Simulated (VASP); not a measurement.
# MoOs (P-6m2) in VASP: notebook, part 2 of 3

VASP 6.6.1. Earlier steps stand in the parts before.

## (4) Single point, PBEsol

This run uses another cell than the first one, of 15.40 Å³/atom.

INCAR reads:

```
SYSTEM = MoOs
ALGO = Normal
EDIFF = 1E-6
ENCUT = 600
GGA = PS
GGA_COMPAT = .False.
ISIF = 2
ISMEAR = 1
LASPH = .True.
LCHARG = .True.
LELF = .True.
LREAL = .False.
LVHAR = .True.
LWAVE = .False.
NBANDS = 18
NELM = 120
PREC = Accurate
SIGMA = 0.15
```

KPOINTS reads:

```
k-points
0
Gamma
  12 12 7
  0 0 0
```

POSCAR reads:

```
MoOs
1.0
    2.8001787621      0.0000000000      0.0000000000
   -1.4000893810      2.4250255775      0.0000000000
    0.0000000000      0.0000000000      4.5369039162
Mo Os
1 1
Direct
    0.6666666667      0.3333333333      0.5000000000
    0.3333333333      0.6666666667      0.0000000000
```

Potentials or basis: VASP PAW PBE potentials, release 64 (Mo_sv, Os).

Run with:

```sh
$ cat potpaw_PBE.64/Mo_sv/POTCAR potpaw_PBE.64/Os/POTCAR > POTCAR
$ mpirun -np 1 vasp_std > vasp.out
```

OUTCAR:

```text
SYSTEM = MoOs
   EDIFF = 1E-6
   ENCUT = 600
   GGA = PS
   ISIF = 2
   ISMEAR = 1
   LASPH = .True.
   LREAL = .False.
   NELM = 120
   PREC = Accurate

 ion  position               nearest neighbor table
   1  0.667  0.333  0.500-   2 2.79   2 2.79   2 2.79   2 2.79   2 2.79   2 2.79
   2  0.333  0.667  0.000-   1 2.79   1 2.79   1 2.79   1 2.79   1 2.79   1 2.79

  LATTYP: Found a hexagonal cell.
 ALAT       =     2.8001787621
 C/A-ratio  =     1.6202193866

  Lattice vectors:

 A1 = (   2.8001787621,   0.0000000000,   0.0000000000)
 A2 = (  -1.4000893810,   2.4250255775,   0.0000000000)
 A3 = (   0.0000000000,   0.0000000000,   4.5369039162)

Analysis of symmetry for initial positions (statically):
=====================================================================
 Subroutine PRICEL returns:
 Original cell was already a primitive cell.

 Routine SETGRP: Setting up the symmetry group for a
 hexagonal supercell.

 Subroutine GETGRP returns: Found 12 space group operations
 (whereof 12 operations were pure point group operations)
 out of a pool of 24 trial point group operations.

The static configuration has the point symmetry D_3h.

Analysis of symmetry for dynamics (positions and initial velocities):
=====================================================================
 Subroutine PRICEL returns:
 Original cell was already a primitive cell.

 Routine SETGRP: Setting up the symmetry group for a
 hexagonal supercell.

 Subroutine GETGRP returns: Found 12 space group operations
 (whereof 12 operations were pure point group operations)
 out of a pool of 24 trial point group operations.

The dynamic configuration has the point symmetry D_3h.

 Subroutine INISYM returns: Found 12 space group operations
 (whereof 12 operations are pure point group operations),
 and found     1 'primitive' translations

----------------------------------------------------------------------------------------

                                     Primitive cell

  volume of cell :      30.8079

  direct lattice vectors                    reciprocal lattice vectors
     2.800178762  0.000000000  0.000000000     0.357120057  0.206183392  0.000000000
    -1.400089381  2.425025578  0.000000000     0.000000000  0.412366785  0.000000000
     0.000000000  0.000000000  4.536903916     0.000000000  0.000000000  0.220414630

  length of vectors
     2.800178762  2.800178445  4.536903916     0.412366738  0.412366785  0.220414630

  position of ions in fractional coordinates (direct lattice)
     0.666666667  0.333333333  0.500000000
     0.333333333  0.666666667  0.000000000

  ion indices of the primitive-cell ions
   primitive index   ion index
                 1           1
                 2           2

----------------------------------------------------------------------------------------

 KPOINTS: k-points

Automatic generation of k-mesh.
 Grid dimensions read from file:
 generate k-points for:   12   12    7

 Generating k-lattice:

  Cartesian coordinates                     Fractional coordinates (reciprocal lattice)
     0.029760005  0.017181949  0.000000000     0.083333333  0.000000000  0.000000000
     0.000000000  0.034363899  0.000000000     0.000000000  0.083333333  0.000000000
     0.000000000  0.000000000  0.031487804     0.000000000  0.000000000  0.142857143

  Length of vectors
     0.034363895  0.034363899  0.031487804

  Shift w.r.t. Gamma in fractional coordinates (k-lattice)
     0.000000000  0.000000000  0.000000000

 Subroutine IBZKPT returns following result:
 ===========================================

 Found     76 irreducible k-points:

 Following reciprocal coordinates:
            Coordinates               Weight
  0.000000  0.000000  0.000000      1.000000
  0.083333  0.000000  0.000000      6.000000
  0.166667  0.000000  0.000000      6.000000
  0.250000 -0.000000  0.000000      6.000000
  0.333333  0.000000  0.000000      6.000000
  0.416667  0.000000  0.000000      6.000000
[... 16 lines left out ...]
  0.250000 -0.000000  0.142857     12.000000
  0.333333  0.000000  0.142857     12.000000
 [... further k-points ...]
   k-points           NKPTS =     76   k-points in BZ     NKDIM =     76   number of bands    NBANDS=     18
   number of dos      NEDOS =    301   number of ions     NIONS =      2
   total plane-waves  NPLWV =  20736
   dimension x,y,z NGX =    24 NGY =   24 NGZ =   36
   dimension x,y,z NGXF=    48 NGYF=   48 NGZF=   72
   ions per type =               1   1
   NGX,Y,Z   is equivalent  to a cutoff of  14.25, 14.25, 13.19 a.u.
   NGXF,Y,Z  is equivalent  to a cutoff of  28.50, 28.50, 26.38 a.u.
 SYSTEM =  MoOs
   PREC   = accura    normal or accurate (medium, high low for compatibility)
   ISTART =      0    job   : 0-new  1-cont  2-samecut
   ICHARG =      2    charge: 1-file 2-atom 10-const
   ISPIN  =      1    spin polarized calculation?
   LNONCOLLINEAR =      F non collinear calculations
   LSORBIT =      F    spin-orbit coupling
   LASPH  =      T    aspherical Exc in radial PAW
   ENCUT  =  600.0 eV  44.10 Ry    6.64 a.u.   5.59  5.59  9.06*2*pi/ulx,y,z
   NELM   =    120;   NELMIN=  2; NELMDL= -5     # of ELM steps
   EDIFF  = 0.1E-05   stopping-criterion for ELM
   LREAL  =      F    real-space projection
   EDIFFG = 0.1E-04   stopping-criterion for IOM
   NSW    =      0    number of steps for IOM
   IBRION =     -1    ionic relax: 0-MD 1-quasi-New 2-CG
   NFREE  =      0    steps in history (QN), initial steepest desc. (CG)
   ISIF   =      2    stress and relaxation
   ISYM   =      2    0-nonsym 1-usesym 2-fastsym
   POTIM  = 0.5000    time-step for ionic-motion
   TEBEG  =    0.0;   TEEND  =   0.0 temperature during run
   PSTRESS=    0.0 pullay stress
   NELECT =      22.0000    total number of electrons
   NUPDOWN=      -1.0000    fix difference up-down
   EMIN   =  10.00;   EMAX   =-10.00  energy-range for DOS
   EFERMI =   0.00;   METHOD = LEGACY
   ISMEAR =     1;   SIGMA  =   0.15  broadening in eV -4-tet -1-fermi 0-gaus
   EFERMI_NEDOS =   21; number of points for ismear=-14 and -15
   IALGO  =     38    algorithm
   IMIX   =      4    mixing-type and parameters
     AMIX     =   0.40;   BMIX     =  1.00
     AMIX_MAG =   1.60;   BMIX_MAG =  1.00
  volume/ion in A,a.u.               =      15.40       103.95
  Fermi-wavevector in a.u.,A,eV,Ry     =   1.463284  2.765205 29.132779  2.141199
  Thomas-Fermi vector in A             =   2.579397
   LORBIT       =      0    0 simple, 1 ext, 2 COOP (PROOUT), +10 PAW based schemes
   GGA     = PS    functional components
   LHFCALC =     F    Hartree Fock is set to
   AEXX    =    0.0000 exact exchange contribution
   IVDW    =     0    specifies the selected vdW correction
   LEPSILON=     F    determine dielectric tensor
   LRPA    =     F    only Hartree local field effects (RPA)
 non-spin polarized calculation
 Methfessel and Paxton  Order N= 1 SIGMA  =   0.15
  energy-cutoff  :      600.00
  volume of cell :       30.81
 maximum number of plane-waves:      1049
 NGX is ok and might be reduce to    24
   NGX = 11   NGY = 11   NGZ = 19

 number of electron      22.0000002 magnetization

 Free energy of the ion-electron system (eV)
  ---------------------------------------------------
  ext. energy  EPLUGINS =         0.00000000
  ---------------------------------------------------
  free energy    TOTEN  =       -23.79483306 eV

  energy without entropy =      -23.79515021  energy(sigma->0) =      -23.79493877

 E-fermi :   9.8644     XC(G=0): -13.5999

 val. band max:        9.8598587752   @ k =   0.1667   0.0833   0.0000
 cond. band min:       9.8800870293   @ k =   0.3333   0.0000   0.2857
 fundamental gap:      0.0202282541
 Fermi energy:         9.8643775413

 k-point     1 :       0.0000    0.0000    0.0000
  band No.  band energies     occupation
      1     -50.7873      2.00000
      2     -24.9588      2.00000
      3     -24.2643      2.00000
      4     -24.2643      2.00000
      5       1.2313      2.00000
      6       4.3505      2.00000
[... 10 lines left out ...]
     17      19.7278      0.00000
     18      23.7302      0.00000
[... 463 lines left out ...]
 k-point    24 :       0.3333    0.0000    0.1429
  band No.  band energies     occupation
      1     -50.6602      2.00000
      2     -25.0975      2.00000
      3     -24.8453      2.00000
      4     -24.4573      2.00000
      5       4.0123      2.00000
      6       5.2434      2.00000
[... 10 lines left out ...]
     17      20.3492      0.00000
     18      22.2166      0.00000

 [... further k-points ...]

------------------------ aborting loop because EDIFF is reached ----------------------------------------

  FORCE on cell =-STRESS in cart. coord.  units (eV):
  Direction    XX          YY          ZZ          XY          YZ          ZX
  --------------------------------------------------------------------------------------
  -------------------------------------------------------------------------------------
  Total       -3.1231917     -3.1231908     -3.4176027     -0.0000000      0.0000000      0.0000000
  in kB     -162.4230147   -162.4229658   -177.7339905     -0.0000000      0.0000000      0.0000000
  external PRESSURE =    -167.5266570 kB  Pullay stress =       0.0000000 kB

 VOLUME and BASIS-vectors are now :
 -----------------------------------------------------------------------------
  energy-cutoff  :      600.00
  volume of cell :       30.81
      direct lattice vectors                 reciprocal lattice vectors
     2.800178762  0.000000000  0.000000000     0.357120057  0.206183392  0.000000000
    -1.400089381  2.425025578  0.000000000     0.000000000  0.412366785  0.000000000
     0.000000000  0.000000000  4.536903916     0.000000000  0.000000000  0.220414630

 POSITION                                       TOTAL-FORCE (eV/Angst)
 -----------------------------------------------------------------------------------
      1.40009      0.80834      2.26845         0.000000     -0.000000      0.000000
     -0.00000      1.61668      0.00000        -0.000000      0.000000      0.000000
 -----------------------------------------------------------------------------------
    total drift:                               -0.000000      0.000001      0.000000

  FREE ENERGIE OF THE ION-ELECTRON SYSTEM (eV)
  ---------------------------------------------------
  free  energy   TOTEN  =       -23.7948330584 eV

  energy  without entropy=      -23.7951502054  energy(sigma->0) =      -23.79493877
```

stdout:

```text
POSCAR found type information on POSCAR MoOs
 POSCAR found :  2 types and       2 ions
 scaLAPACK will be used
 -----------------------------------------------------------------------------
|                                                                             |
|                                                                             |
|     You enforced a specific xc type in the INCAR file but a different       |
|     I HOPE YOU KNOW WHAT YOU ARE DOING!                                     |
|                                                                             |
 -----------------------------------------------------------------------------

 LDA part: xc-table for (Slater+PW92), standard interpolation
 POSCAR, INCAR and KPOINTS ok, starting setup
 FFT: planning ... GRIDC
 FFT: planning ... GRID_SOFT
 FFT: planning ... GRID
 WAVECAR not read
 entering main loop
```

Run time: 33 s. Hardware: 1 thread of Intel Xeon 8481C, shared host; peak memory 0.19 GiB.

What came out:

| Item | Value |
| --- | --- |
| Free energy | -23.7948 eV |
| Pressure | -16.8 GPa |
| Band gap on the k mesh | zero (bands 11 and 12 overlap by 2.75 eV) |

Levels at points of the mesh, in eV from the Fermi level:
```csv
k point,band 7,band 8,band 9,band 10,band 11,band 12,band 13,band 14,band 15,band 16
"(0.00, 0.00, 0.00)",-1.92,-1.92,-1.44,-0.30,-0.30,-0.10,-0.10,0.99,2.99,2.99
"(0.50, 0.00, 0.00)",-4.69,-1.82,-1.31,-1.18,-0.54,2.57,3.67,4.35,5.17,6.61
```

Caveat: the cell stands under tension; the PAW data sets were made with another functional, which shifts forces and pressure a little; spin-orbit coupling is left out, which moves the levels of the heavy elements.

(Part 2 of 3 ends here.)

The gap in the log of VASP goes by the Fermi energy; the results here count the filled bands.